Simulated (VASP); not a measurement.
# SmZn3I2 (P4/mmm) in VASP: further runs

SmZn3I2 is run at these levels: PBE; tasks: single point, relaxation of cell and atoms.

Program: VASP 6.6.1. These are calculated values, not measurements. Logs are shortened: lines on timing, memory, paths and dates and some standing lists are left out, and cuts for length are marked.

## 1. The cell of the first run

The structure is tetragonal, space group P4/mmm (No. 123). Conventional cell: a = 3.849 Å, b = 3.849 Å, c = 11.876 Å, α = 90.00°, β = 90.00°, γ = 90.00°. Sm (site symmetry 4/mmm) has 8 Zn at 3.23 Å and 2 I at 3.26 Å and 4 Sm at 3.85 Å within 4.3 Å. Within 5.0 Å of Zn (site symmetry 4/mmm) lie 8 I at 3.82 Å and 6 Zn at 3.85 to 4.19 Å. Zn (site symmetry 4mm) has 4 I at 3.12 Å and 4 Sm at 3.23 Å and 6 Zn at 3.49 to 4.19 Å within 4.2 Å. Within 4.1 Å of I (site symmetry 4mm) lie 8 Zn at 3.12 to 3.82 Å and 1 Sm at 3.26 Å and 4 I at 3.85 Å.

The cell was built from a structure type or drawn by symmetry, and may not be a known phase.

## 2. Single point, PBE

INCAR reads:

```
ALGO     = Normal         # electronic algorithm
EDIFF    = 1E-6           # SCF threshold, eV
ENCUT    = 500            # plane-wave cutoff, eV
GGA      = PE             # functional
GGA_COMPAT= False        
ISIF     = 2              # what is computed and relaxed
ISMEAR   = 0              # smearing method
LASPH    = True           # aspherical terms in the spheres
LCHARG   = True           # write CHGCAR
LELF     = True           # ELF
LMAXMIX  = 6              # l up to which the mixer works
LREAL    = False          # projectors in reciprocal space
LVHAR    = True         
LWAVE    = False          # write WAVECAR
NBANDS   = 40             # bands
NELM     = 200            # most SCF steps
PREC     = Accurate       # precision mode
SIGMA    = 0.2            # smearing width, eV
```

KPOINTS reads:

```
k-points
0
Gamma
  4 4 2
```

POSCAR reads:

```
SmZn3I2
1.0
    3.8488982543      0.0000000000      0.0000000000
    0.0000000000      3.8488982543      0.0000000000
    0.0000000000      0.0000000000     11.8761612174
Sm Zn I
1 3 2
Direct
    0.5000000000      0.5000000000      0.5000000000
    0.0000000000      0.0000000000      0.0000000000
    0.0000000000      0.0000000000      0.6467813712
    0.0000000000      0.0000000000      0.3532186288
    0.5000000000      0.5000000000      0.7744340228
    0.5000000000      0.5000000000      0.2255659772
```

Potentials or basis: VASP PAW PBE potentials, release 64 (Sm_3, Zn, I), 4f in core.

Started as:

```
cat potpaw_PBE.64/Sm_3/POTCAR potpaw_PBE.64/Zn/POTCAR potpaw_PBE.64/I/POTCAR > POTCAR
mpirun -np 1 vasp_std > vasp.out
```

OUTCAR:

```text
EDIFF = 1E-6
   ENCUT = 500
   GGA = PE
   ISIF = 2
   ISMEAR = 0
   LASPH = True
   LREAL = False
   NELM = 200
   PREC = Accurate

 ion  position               nearest neighbor table
   1  0.500  0.500  0.500-   3 3.23   4 3.23   3 3.23   4 3.23   3 3.23   4 3.23   3 3.23   4 3.23
                             5 3.26   6 3.26
   2  0.000  0.000  0.000-
   3  0.000  0.000  0.647-   5 3.12   5 3.12   5 3.12   5 3.12   1 3.23   1 3.23   1 3.23   1 3.23

   4  0.000  0.000  0.353-   6 3.12   6 3.12   6 3.12   6 3.12   1 3.23   1 3.23   1 3.23   1 3.23

   5  0.500  0.500  0.774-   3 3.12   3 3.12   3 3.12   3 3.12   1 3.26
   6  0.500  0.500  0.226-   4 3.12   4 3.12   4 3.12   4 3.12   1 3.26

  LATTYP: Found a simple tetragonal cell.
 ALAT       =     3.8488982543
 C/A-ratio  =     3.0856001985

  Lattice vectors:

 A1 = (   3.8488982543,   0.0000000000,   0.0000000000)
 A2 = (   0.0000000000,   3.8488982543,   0.0000000000)
 A3 = (   0.0000000000,   0.0000000000,  11.8761612174)

Analysis of symmetry for initial positions (statically):
=====================================================================
 Subroutine PRICEL returns:
 Original cell was already a primitive cell.

 Routine SETGRP: Setting up the symmetry group for a
 simple tetragonal supercell.

 Subroutine GETGRP returns: Found 16 space group operations
 (whereof 16 operations were pure point group operations)
 out of a pool of 16 trial point group operations.

The static configuration has the point symmetry D_4h.

Analysis of symmetry for dynamics (positions and initial velocities):
=====================================================================
 Subroutine PRICEL returns:
 Original cell was already a primitive cell.

 Routine SETGRP: Setting up the symmetry group for a
 simple tetragonal supercell.

 Subroutine GETGRP returns: Found 16 space group operations
 (whereof 16 operations were pure point group operations)
 out of a pool of 16 trial point group operations.

The dynamic configuration has the point symmetry D_4h.

 Subroutine INISYM returns: Found 16 space group operations
 (whereof 16 operations are pure point group operations),
 and found     1 'primitive' translations

----------------------------------------------------------------------------------------

                                     Primitive cell

  volume of cell :     175.9337

  direct lattice vectors                    reciprocal lattice vectors
     3.848898254  0.000000000  0.000000000     0.259814610  0.000000000  0.000000000
     0.000000000  3.848898254  0.000000000     0.000000000  0.259814610  0.000000000
     0.000000000  0.000000000 11.876161217     0.000000000  0.000000000  0.084202292

  length of vectors
     3.848898254  3.848898254 11.876161217     0.259814610  0.259814610  0.084202292

  position of ions in fractional coordinates (direct lattice)
     0.500000000  0.500000000  0.500000000
     0.000000000  0.000000000  0.000000000
     0.000000000  0.000000000  0.646781371
     0.000000000  0.000000000  0.353218629
     0.500000000  0.500000000  0.774434023
     0.500000000  0.500000000  0.225565977

  ion indices of the primitive-cell ions
   primitive index   ion index
                 1           1
                 2           2
                 3           3
                 4           4
                 5           5
                 6           6

----------------------------------------------------------------------------------------

 KPOINTS: k-points

Automatic generation of k-mesh.
 Grid dimensions read from file:
 generate k-points for:    4    4    2

 Generating k-lattice:

  Cartesian coordinates                     Fractional coordinates (reciprocal lattice)
     0.064953653  0.000000000  0.000000000     0.250000000  0.000000000  0.000000000
     0.000000000  0.064953653  0.000000000     0.000000000  0.250000000  0.000000000
     0.000000000  0.000000000  0.042101146     0.000000000  0.000000000  0.500000000

  Length of vectors
     0.064953653  0.064953653  0.042101146

  Shift w.r.t. Gamma in fractional coordinates (k-lattice)
     0.000000000  0.000000000  0.000000000

 Subroutine IBZKPT returns following result:
 ===========================================

 Found     12 irreducible k-points:

 Following reciprocal coordinates:
            Coordinates               Weight
  0.000000  0.000000  0.000000      1.000000
  0.250000  0.000000  0.000000      4.000000
  0.500000  0.000000  0.000000      2.000000
  0.250000  0.250000  0.000000      4.000000
  0.500000  0.250000  0.000000      4.000000
  0.500000  0.500000  0.000000      1.000000
  0.000000  0.000000  0.500000      1.000000
  0.250000  0.000000  0.500000      4.000000
  0.500000  0.000000  0.500000      2.000000
  0.250000  0.250000  0.500000      4.000000
  0.500000  0.250000  0.500000      4.000000
  0.500000  0.500000  0.500000      1.000000
   k-points           NKPTS =     12   k-points in BZ     NKDIM =     12   number of bands    NBANDS=     40
   number of dos      NEDOS =    301   number of ions     NIONS =      6
   total plane-waves  NPLWV =  70560
   dimension x,y,z NGX =    28 NGY =   28 NGZ =   90
   dimension x,y,z NGXF=    56 NGYF=   56 NGZF=  180
   ions per type =               1   3   2
   NGX,Y,Z   is equivalent  to a cutoff of  12.09, 12.09, 12.60 a.u.
   NGXF,Y,Z  is equivalent  to a cutoff of  24.19, 24.19, 25.20 a.u.
 SYSTEM =  unknown system
   PREC   = accura    normal or accurate (medium, high low for compatibility)
   ISTART =      0    job   : 0-new  1-cont  2-samecut
   ICHARG =      2    charge: 1-file 2-atom 10-const
   ISPIN  =      1    spin polarized calculation?
   LNONCOLLINEAR =      F non collinear calculations
   LSORBIT =      F    spin-orbit coupling
   LASPH  =      T    aspherical Exc in radial PAW
   ENCUT  =  500.0 eV  36.75 Ry    6.06 a.u.   7.02  7.02 21.65*2*pi/ulx,y,z
   NELM   =    200;   NELMIN=  2; NELMDL= -5     # of ELM steps
   EDIFF  = 0.1E-05   stopping-criterion for ELM
   LREAL  =      F    real-space projection
   EDIFFG = 0.1E-04   stopping-criterion for IOM
   NSW    =      0    number of steps for IOM
   IBRION =     -1    ionic relax: 0-MD 1-quasi-New 2-CG
   NFREE  =      0    steps in history (QN), initial steepest desc. (CG)
   ISIF   =      2    stress and relaxation
   ISYM   =      2    0-nonsym 1-usesym 2-fastsym
   POTIM  = 0.5000    time-step for ionic-motion
   TEBEG  =    0.0;   TEEND  =   0.0 temperature during run
   PSTRESS=    0.0 pullay stress
   NELECT =      61.0000    total number of electrons
   NUPDOWN=      -1.0000    fix difference up-down
   EMIN   =  10.00;   EMAX   =-10.00  energy-range for DOS
   EFERMI =   0.00;   METHOD = LEGACY
   ISMEAR =     0;   SIGMA  =   0.20  broadening in eV -4-tet -1-fermi 0-gaus
   EFERMI_NEDOS =   21; number of points for ismear=-14 and -15
   IALGO  =     38    algorithm
   IMIX   =      4    mixing-type and parameters
     AMIX     =   0.40;   BMIX     =  1.00
     AMIX_MAG =   1.60;   BMIX_MAG =  1.00
  volume/ion in A,a.u.               =      29.32       197.88
  Fermi-wavevector in a.u.,A,eV,Ry     =   1.150099  2.173371 17.996795  1.322727
  Thomas-Fermi vector in A             =   2.286765
   LORBIT       =      0    0 simple, 1 ext, 2 COOP (PROOUT), +10 PAW based schemes
   GGA     = PE    functional components
   LHFCALC =     F    Hartree Fock is set to
   AEXX    =    0.0000 exact exchange contribution
   IVDW    =     0    specifies the selected vdW correction
   LEPSILON=     F    determine dielectric tensor
   LRPA    =     F    only Hartree local field effects (RPA)
 non-spin polarized calculation
 Gauss-broadening in eV      SIGMA  =   0.20
  energy-cutoff  :      500.00
  volume of cell :      175.93
 maximum number of plane-waves:      4512
   NGX = 15   NGY = 15   NGZ = 43

 number of electron      60.9999921 magnetization

 Free energy of the ion-electron system (eV)
  ---------------------------------------------------
  ext. energy  EPLUGINS =         0.00000000
  ---------------------------------------------------
  free energy    TOTEN  =       -11.77011676 eV

  energy without entropy =      -11.72489608  energy(sigma->0) =      -11.74750642

 E-fermi :   3.0696     XC(G=0):  -9.1671

 val. band max:        2.9838063834   @ k =   0.2500   0.0000   0.0000
 cond. band min:       3.1637040820   @ k =   0.0000   0.0000   0.5000
 fundamental gap:      0.1798976986
 Fermi energy:         3.0695550132

 k-point     1 :       0.0000    0.0000    0.0000
  band No.  band energies     occupation
      1     -38.5122      2.00000
      2     -17.9986      2.00000
      3     -17.7732      2.00000
      4     -17.7732      2.00000
      5     -10.6204      2.00000
      6     -10.5276      2.00000
[... 32 lines left out ...]
     39       7.7404      0.00000
     40       7.8238      0.00000

 k-point     2 :       0.2500    0.0000    0.0000
  band No.  band energies     occupation
      1     -38.5049      2.00000
      2     -17.9795      2.00000
      3     -17.9186      2.00000
      4     -17.7601      2.00000
      5     -10.3876      2.00000
      6     -10.3045      2.00000
[... 32 lines left out ...]
     39       7.4941      0.00000
     40       7.6076      0.00000

 k-point     3 :       0.5000    0.0000    0.0000
  band No.  band energies     occupation
      1     -38.4977      2.00000
      2     -18.0588      2.00000
      3     -17.9604      2.00000
      4     -17.7469      2.00000
      5     -10.1209      2.00000
      6     -10.0476      2.00000
[... 337 lines left out ...]
  band No.  band energies     occupation
      1     -38.4906      2.00000
      2     -18.0383      2.00000
      3     -17.9447      2.00000
      4     -17.8846      2.00000
      5      -9.9198      2.00000
      6      -9.8616      2.00000
[... 32 lines left out ...]
     39       7.2591      0.00000
     40       7.7938      0.00000

 k-point    12 :       0.5000    0.5000    0.5000
  band No.  band energies     occupation
      1     -38.4835      2.00000
      2     -18.0177      2.00000
      3     -18.0177      2.00000
      4     -17.9288      2.00000
      5      -9.7034      2.00000
      6      -9.6444      2.00000
[... 32 lines left out ...]
     39       7.3955      0.00000
     40       7.5554      0.00000

------------------------ aborting loop because EDIFF is reached ----------------------------------------

  FORCE on cell =-STRESS in cart. coord.  units (eV):
  Direction    XX          YY          ZZ          XY          YZ          ZX
  --------------------------------------------------------------------------------------
  -------------------------------------------------------------------------------------
  Total        0.1397509      0.1397509      0.8303169      0.0000000      0.0000000     -0.0000000
  in kB        1.2726714      1.2726714      7.5614571      0.0000000      0.0000000     -0.0000000
  external PRESSURE =       3.3689333 kB  Pullay stress =       0.0000000 kB

 VOLUME and BASIS-vectors are now :
 -----------------------------------------------------------------------------
  energy-cutoff  :      500.00
  volume of cell :      175.93
      direct lattice vectors                 reciprocal lattice vectors
     3.848898254  0.000000000  0.000000000     0.259814610  0.000000000  0.000000000
     0.000000000  3.848898254  0.000000000     0.000000000  0.259814610  0.000000000
     0.000000000  0.000000000 11.876161217     0.000000000  0.000000000  0.084202292

 POSITION                                       TOTAL-FORCE (eV/Angst)
 -----------------------------------------------------------------------------------
      1.92445      1.92445      5.93808         0.000000      0.000000      0.000000
      0.00000      0.00000      0.00000         0.000000      0.000000      0.000000
      0.00000      0.00000      7.68128        -0.000000      0.000000      0.002194
      0.00000      0.00000      4.19488         0.000000     -0.000000     -0.002194
      1.92445      1.92445      9.19730         0.000000      0.000000      0.057631
      1.92445      1.92445      2.67886         0.000000      0.000000     -0.057631
 -----------------------------------------------------------------------------------
    total drift:                               -0.000000      0.000000      0.000000

  FREE ENERGIE OF THE ION-ELECTRON SYSTEM (eV)
  ---------------------------------------------------
  free  energy   TOTEN  =       -11.7701167621 eV

  energy  without entropy=      -11.7248960799  energy(sigma->0) =      -11.74750642
```

It took 42 s on 1 thread of AMD EPYC 9R45 (Zen 5), shared host; peak memory 0.26 GiB.

Results:

```
Free energy            : -11.7701 eV
Pressure               : 0.3 GPa
Largest force          : 0.058 eV/Å
Band gap on the k mesh : zero (an odd number of electrons rules out a gap without spin polarisation)
```

Forces in eV/Å, atoms in the order of the input:
```
Sm   0.000  0.000  0.000
Zn   0.000  0.000  0.000
Zn   0.000  0.000  0.002
Zn   0.000  0.000 -0.002
I    0.000  0.000  0.058
I    0.000  0.000 -0.058
```

Stress tensor (GPa, compression positive):
```
0.13 0.00 0.00
0.00 0.13 0.00
0.00 0.00 0.76
```

Levels at points of the mesh, in eV from the Fermi level:
```
           k point  band 27  band 28  band 29  band 30  band 31  band 32  band 33  band 34  band 35  band 36
(0.00, 0.00, 0.00)    -2.02    -2.02    -1.66    -1.05    -0.23     1.32     2.11     2.11     2.96     3.10
(0.50, 0.00, 0.00)    -1.77    -1.41    -1.37    -1.14    -1.01     1.17     1.53     2.65     2.86     3.37
(0.50, 0.50, 0.00)    -3.17    -2.56    -2.04    -0.75    -0.10    -0.10     0.83     1.01     1.01     2.98
(0.00, 0.00, 0.50)    -2.13    -1.99    -1.99    -0.23     0.09     0.80     2.09     2.09     2.64     3.12
(0.50, 0.00, 0.50)    -2.33    -1.42    -1.36    -1.05    -0.65     1.17     1.56     2.86     2.95     3.16
(0.50, 0.50, 0.50)    -3.10    -2.67    -2.10    -0.33    -0.23    -0.23     0.17     1.32     1.32     2.80
```

Caveat: the k points lie up to 0.41 Å⁻¹ apart, too coarse for converged energies and pressures of a metal; spin-orbit coupling is left out, which moves the levels of the heavy elements; the 4f electrons are frozen in the core, so they carry no moment and show no levels; an odd number of electrons without spin polarisation forces a metal; a magnetic or distorted state may lie lower; the run has no spin polarisation.

(Part 1 of 2 ends here.)
